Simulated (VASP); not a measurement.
# SrMg3 (Pm-3m) in VASP: notebook, part 2 of 2

VASP 6.6.1. The steps go on from the part before.

## 4. Relaxation of cell and atoms, r2SCAN

Contents of POSCAR:

```
SrMg3
1.0
    4.9425260000      0.0000000000      0.0000000000
    0.0000000000      4.9425260000      0.0000000000
    0.0000000000      0.0000000000      4.9425260000
Sr Mg
1 3
Direct
    0.0000000000      0.0000000000      0.0000000000
    0.5000000000      0.5000000000      0.0000000000
    0.5000000000      0.0000000000      0.5000000000
    0.0000000000      0.5000000000      0.5000000000
```

Contents of INCAR.step1:

```
PREC     = Accurate       # precision mode
ENCUT    = 600            # plane-wave cutoff, eV
ISMEAR   = 0              # smearing method
SIGMA    = 0.1            # smearing width, eV
LREAL    = F              # projectors in reciprocal space
LASPH    = T              # aspherical terms in the spheres
NELM     = 80             # most SCF steps
GGA      = PE             # functional
ALGO     = Normal         # electronic algorithm
EDIFF    = 1E-4           # SCF threshold, eV
LWAVE    = T              # write WAVECAR
LCHARG   = F              # write CHGCAR
```

Contents of INCAR.step2:

```
PREC     = Accurate       # precision mode
ENCUT    = 600            # plane-wave cutoff, eV
EDIFF    = 1E-6           # SCF threshold, eV
ISMEAR   = 0              # smearing method
SIGMA    = 0.1            # smearing width, eV
LREAL    = F              # projectors in reciprocal space
LASPH    = T              # aspherical terms in the spheres
NELM     = 80             # most SCF steps
ALGO     = Normal         # electronic algorithm
ISIF     = 3              # what is computed and relaxed
LWAVE    = F              # write WAVECAR
LCHARG   = F              # write CHGCAR
METAGGA  = R2SCAN         # meta-GGA
LMIXTAU  = T            
IBRION   = 2              # ionic algorithm
NSW      = 60             # ionic steps
EDIFFG   = -0.02          # ionic threshold
ISTART   = 1
```

Contents of KPOINTS:

```
regular mesh
0
Gamma
  4 4 4
```

Potentials or basis: VASP PAW PBE potentials, release 64 (Sr_sv, Mg).

On the command line:

```bash
$ cat potpaw_PBE.64/Sr_sv/POTCAR potpaw_PBE.64/Mg/POTCAR > POTCAR
$ cp INCAR.step1 INCAR
$ mpirun -np 1 vasp_std > vasp.out
$ cp INCAR.step2 INCAR
$ mpirun -np 1 vasp_std > vasp.out
```

OUTCAR:

```text
PREC = Accurate
   ENCUT = 600
   EDIFF = 1E-6
   ISMEAR = 0
   LREAL = F
   LASPH = T
   NELM = 80
   ISIF = 3
   METAGGA = R2SCAN
   IBRION = 2
   NSW = 60
   EDIFFG = -0.02
   ISTART = 1

 ion  position               nearest neighbor table
   1  0.000  0.000  0.000-   2 3.49   3 3.49   4 3.49   3 3.49   4 3.49   2 3.49   4 3.49   4 3.49
                             2 3.49   3 3.49   3 3.49   2 3.49
   2  0.500  0.500  0.000-   1 3.49   3 3.49   4 3.49   3 3.49   4 3.49   1 3.49   3 3.49   3 3.49
                             1 3.49   4 3.49   4 3.49   1 3.49
   3  0.500  0.000  0.500-   1 3.49   2 3.49   4 3.49   1 3.49   2 3.49   2 3.49   4 3.49   2 3.49
                             1 3.49   4 3.49   1 3.49   4 3.49
   4  0.000  0.500  0.500-   1 3.49   2 3.49   3 3.49   1 3.49   2 3.49   1 3.49   3 3.49   1 3.49
                             2 3.49   3 3.49   2 3.49   3 3.49

  LATTYP: Found a simple cubic cell.
 ALAT       =     4.9425260000

  Lattice vectors:

 A1 = (   4.9425260000,   0.0000000000,   0.0000000000)
 A2 = (   0.0000000000,   4.9425260000,   0.0000000000)
 A3 = (   0.0000000000,   0.0000000000,   4.9425260000)

Analysis of symmetry for initial positions (statically):
=====================================================================
 Subroutine PRICEL returns:
 Original cell was already a primitive cell.

 Routine SETGRP: Setting up the symmetry group for a
 simple cubic supercell.

 Subroutine GETGRP returns: Found 48 space group operations
 (whereof 48 operations were pure point group operations)
 out of a pool of 48 trial point group operations.

The static configuration has the point symmetry O_h .

Analysis of symmetry for dynamics (positions and initial velocities):
=====================================================================
 Subroutine PRICEL returns:
 Original cell was already a primitive cell.

 Routine SETGRP: Setting up the symmetry group for a
 simple cubic supercell.

 Subroutine GETGRP returns: Found 48 space group operations
 (whereof 48 operations were pure point group operations)
 out of a pool of 48 trial point group operations.

The dynamic configuration has the point symmetry O_h .

 Subroutine INISYM returns: Found 48 space group operations
 (whereof 48 operations are pure point group operations),
 and found     1 'primitive' translations

----------------------------------------------------------------------------------------

                                     Primitive cell

  volume of cell :     120.7388

  direct lattice vectors                    reciprocal lattice vectors
     4.942526000  0.000000000  0.000000000     0.202325693  0.000000000  0.000000000
     0.000000000  4.942526000  0.000000000     0.000000000  0.202325693  0.000000000
     0.000000000  0.000000000  4.942526000     0.000000000  0.000000000  0.202325693

  length of vectors
     4.942526000  4.942526000  4.942526000     0.202325693  0.202325693  0.202325693

  position of ions in fractional coordinates (direct lattice)
     0.000000000  0.000000000  0.000000000
     0.500000000  0.500000000  0.000000000
     0.500000000  0.000000000  0.500000000
     0.000000000  0.500000000  0.500000000

  ion indices of the primitive-cell ions
[... 46 lines left out ...]
   total plane-waves  NPLWV =  64000
   dimension x,y,z NGX =    40 NGY =   40 NGZ =   40
   dimension x,y,z NGXF=    80 NGYF=   80 NGZF=   80
   ions per type =               1   3
   NGX,Y,Z   is equivalent  to a cutoff of  13.45, 13.45, 13.45 a.u.
   NGXF,Y,Z  is equivalent  to a cutoff of  26.91, 26.91, 26.91 a.u.
 SYSTEM =  unknown system
   PREC   = accura    normal or accurate (medium, high low for compatibility)
   ISTART =      1    job   : 0-new  1-cont  2-samecut
   ICHARG =      0    charge: 1-file 2-atom 10-const
   ISPIN  =      1    spin polarized calculation?
   LNONCOLLINEAR =      F non collinear calculations
   LSORBIT =      F    spin-orbit coupling
   LASPH  =      T    aspherical Exc in radial PAW
   ENCUT  =  600.0 eV  44.10 Ry    6.64 a.u.   9.87  9.87  9.87*2*pi/ulx,y,z
   NELM   =     80;   NELMIN=  2; NELMDL=  0     # of ELM steps
   EDIFF  = 0.1E-05   stopping-criterion for ELM
   LREAL  =      F    real-space projection
   EDIFFG = -.2E-01   stopping-criterion for IOM
   NSW    =     60    number of steps for IOM
   IBRION =      2    ionic relax: 0-MD 1-quasi-New 2-CG
   NFREE  =      1    steps in history (QN), initial steepest desc. (CG)
   ISIF   =      3    stress and relaxation
   ISYM   =      2    0-nonsym 1-usesym 2-fastsym
   POTIM  = 0.5000    time-step for ionic-motion
   TEBEG  =    0.0;   TEEND  =   0.0 temperature during run
   PSTRESS=    0.0 pullay stress
   NELECT =      16.0000    total number of electrons
   NUPDOWN=      -1.0000    fix difference up-down
   EMIN   =  10.00;   EMAX   =-10.00  energy-range for DOS
   EFERMI =   0.00;   METHOD = LEGACY
   ISMEAR =     0;   SIGMA  =   0.10  broadening in eV -4-tet -1-fermi 0-gaus
   EFERMI_NEDOS =   21; number of points for ismear=-14 and -15
   IALGO  =     38    algorithm
   IMIX   =      4    mixing-type and parameters
     AMIX     =   0.40;   BMIX     =  1.00
     AMIX_MAG =   1.60;   BMIX_MAG =  1.00
  volume/ion in A,a.u.               =      30.18       203.70
  Fermi-wavevector in a.u.,A,eV,Ry     =   0.834640  1.577241  9.478144  0.696624
  Thomas-Fermi vector in A             =   1.948065
   LORBIT       =      0    0 simple, 1 ext, 2 COOP (PROOUT), +10 PAW based schemes
   METAGGA = R2SCAN    functional components
   LHFCALC =     F    Hartree Fock is set to
   AEXX    =    0.0000 exact exchange contribution
   IVDW    =     0    specifies the selected vdW correction
   LEPSILON=     F    determine dielectric tensor
   LRPA    =     F    only Hartree local field effects (RPA)
 conjugate gradient relaxation of ions
 non-spin polarized calculation
 Gauss-broadening in eV      SIGMA  =   0.10
  energy-cutoff  :      600.00
  volume of cell :      120.74
 maximum number of plane-waves:      4068
 NGX is ok and might be reduce to    40
   NGX = 19   NGY = 19   NGZ = 19

 number of electron      16.0000001 magnetization

 Free energy of the ion-electron system (eV)
  ---------------------------------------------------
  ext. energy  EPLUGINS =         0.00000000
  ---------------------------------------------------
  free energy    TOTEN  =       -27.33974531 eV

  energy without entropy =      -27.32138019  energy(sigma->0) =      -27.33056275

 E-fermi :   2.1778     XC(G=0):  -8.6429

 val. band max:        2.1533990619   @ k =   0.5000   0.2500   0.2500
 cond. band min:       2.2347523368   @ k =   0.5000   0.5000   0.2500
 fundamental gap:      0.0813532748
 Fermi energy:         2.1778139102

 k-point     1 :       0.0000    0.0000    0.0000
  band No.  band energies     occupation
      1     -34.9093      2.00000
      2     -16.3425      2.00000
      3     -16.3425      2.00000
      4     -16.3425      2.00000
      5      -3.9131      2.00000
      6       1.5067      2.00000
      7       1.5067      2.00000
      8       2.3976      0.00188
      9       2.3976      0.00188
     10       2.3976      0.00188
     11       4.5340      0.00000
     12       5.2077      0.00000
[... 121 lines left out ...]
 k-point    10 :       0.5000    0.5000    0.5000
  band No.  band energies     occupation
      1     -34.9070      2.00000
      2     -16.3689      2.00000
      3     -16.3689      2.00000
      4     -16.3689      2.00000
      5       0.0503      2.00000
      6       0.0503      2.00000
      7       0.0503      2.00000
      8       0.4681      2.00000
      9       1.4070      2.00000
     10       1.4070      2.00000
     11       1.4070      2.00000
     12       4.0487      0.00000

------------------------ aborting loop because EDIFF is reached ----------------------------------------

  FORCE on cell =-STRESS in cart. coord.  units (eV):
  Direction    XX          YY          ZZ          XY          YZ          ZX
  --------------------------------------------------------------------------------------
  -------------------------------------------------------------------------------------
  Total       -0.0720954     -0.0720954     -0.0720954      0.0000000      0.0000000     -0.0000000
  in kB       -0.9566898     -0.9566898     -0.9566898      0.0000000      0.0000000     -0.0000000
  external PRESSURE =      -0.9566898 kB  Pullay stress =       0.0000000 kB

 VOLUME and BASIS-vectors are now :
 -----------------------------------------------------------------------------
  energy-cutoff  :      600.00
  volume of cell :      120.74
      direct lattice vectors                 reciprocal lattice vectors
     4.942526000  0.000000000  0.000000000     0.202325693  0.000000000  0.000000000
     0.000000000  4.942526000  0.000000000     0.000000000  0.202325693  0.000000000
     0.000000000  0.000000000  4.942526000     0.000000000  0.000000000  0.202325693

 POSITION                                       TOTAL-FORCE (eV/Angst)
 -----------------------------------------------------------------------------------
      0.00000      0.00000      0.00000         0.000000      0.000000      0.000000
      2.47126      2.47126      0.00000         0.000000      0.000000      0.000000
      2.47126      0.00000      2.47126         0.000000      0.000000      0.000000
      0.00000      2.47126      2.47126         0.000000      0.000000      0.000000
 -----------------------------------------------------------------------------------
    total drift:                               -0.000000     -0.000000     -0.000000

  FREE ENERGIE OF THE ION-ELECTRON SYSTEM (eV)
  ---------------------------------------------------
  free  energy   TOTEN  =       -27.3397453087 eV

  energy  without entropy=      -27.3213801907  energy(sigma->0) =      -27.33056275

 reached required accuracy - stopping structural energy minimisation
```

It took 1.9 min on 1 thread of AMD EPYC 7R43 (Zen 3), shared host; peak memory 0.22 GiB.

What came out:

| Property | Result |
| --- | --- |
| Free energy | -27.3397 eV |
| Pressure after relaxing | -0.1 GPa |
| Band gap on the k mesh | zero (band 8 reaches 2.42 eV, above the bottom of band 9 at 1.41 eV) |

Final structure:
```xyz
4
Lattice="4.9425 0.0000 0.0000 0.0000 4.9425 0.0000 0.0000 0.0000 4.9425" Properties=species:S:1:pos:R:3 pbc="T T T"
Sr    0.0000    0.0000    0.0000
Mg    2.4713    2.4713    0.0000
Mg    2.4713    0.0000    2.4713
Mg    0.0000    2.4713    2.4713
```

Caveat: the relaxation stopped at its first step, so nothing moved; the PAW data sets were made with another functional, which shifts forces and pressure a little.

## 5. The runs side by side

```tsv
task	level	cell	k mesh	cutoff (eV)	gap on the mesh (eV)	pressure (GPa)
single point	PBEsol	as given	5 × 5 × 5	520	none	-0.7
single point	r2SCAN	as given	4 × 4 × 4	520	none	-0.1
relaxation of cell and atoms	r2SCAN	relaxed	4 × 4 × 4	600	none	-0.1
```

Alike in all rows: potentials or basis VASP PAW PBE potentials, release 64 (Sr_sv, Mg); no spin polarisation; smearing gaussian 0.1 eV.

Caveats: the PAW data sets were made with another functional, which shifts forces and pressure a little; the relaxation stopped at its first step, so nothing moved (some runs).

Total energies depend on the potentials used, so only differences within one code and one set of settings carry meaning.
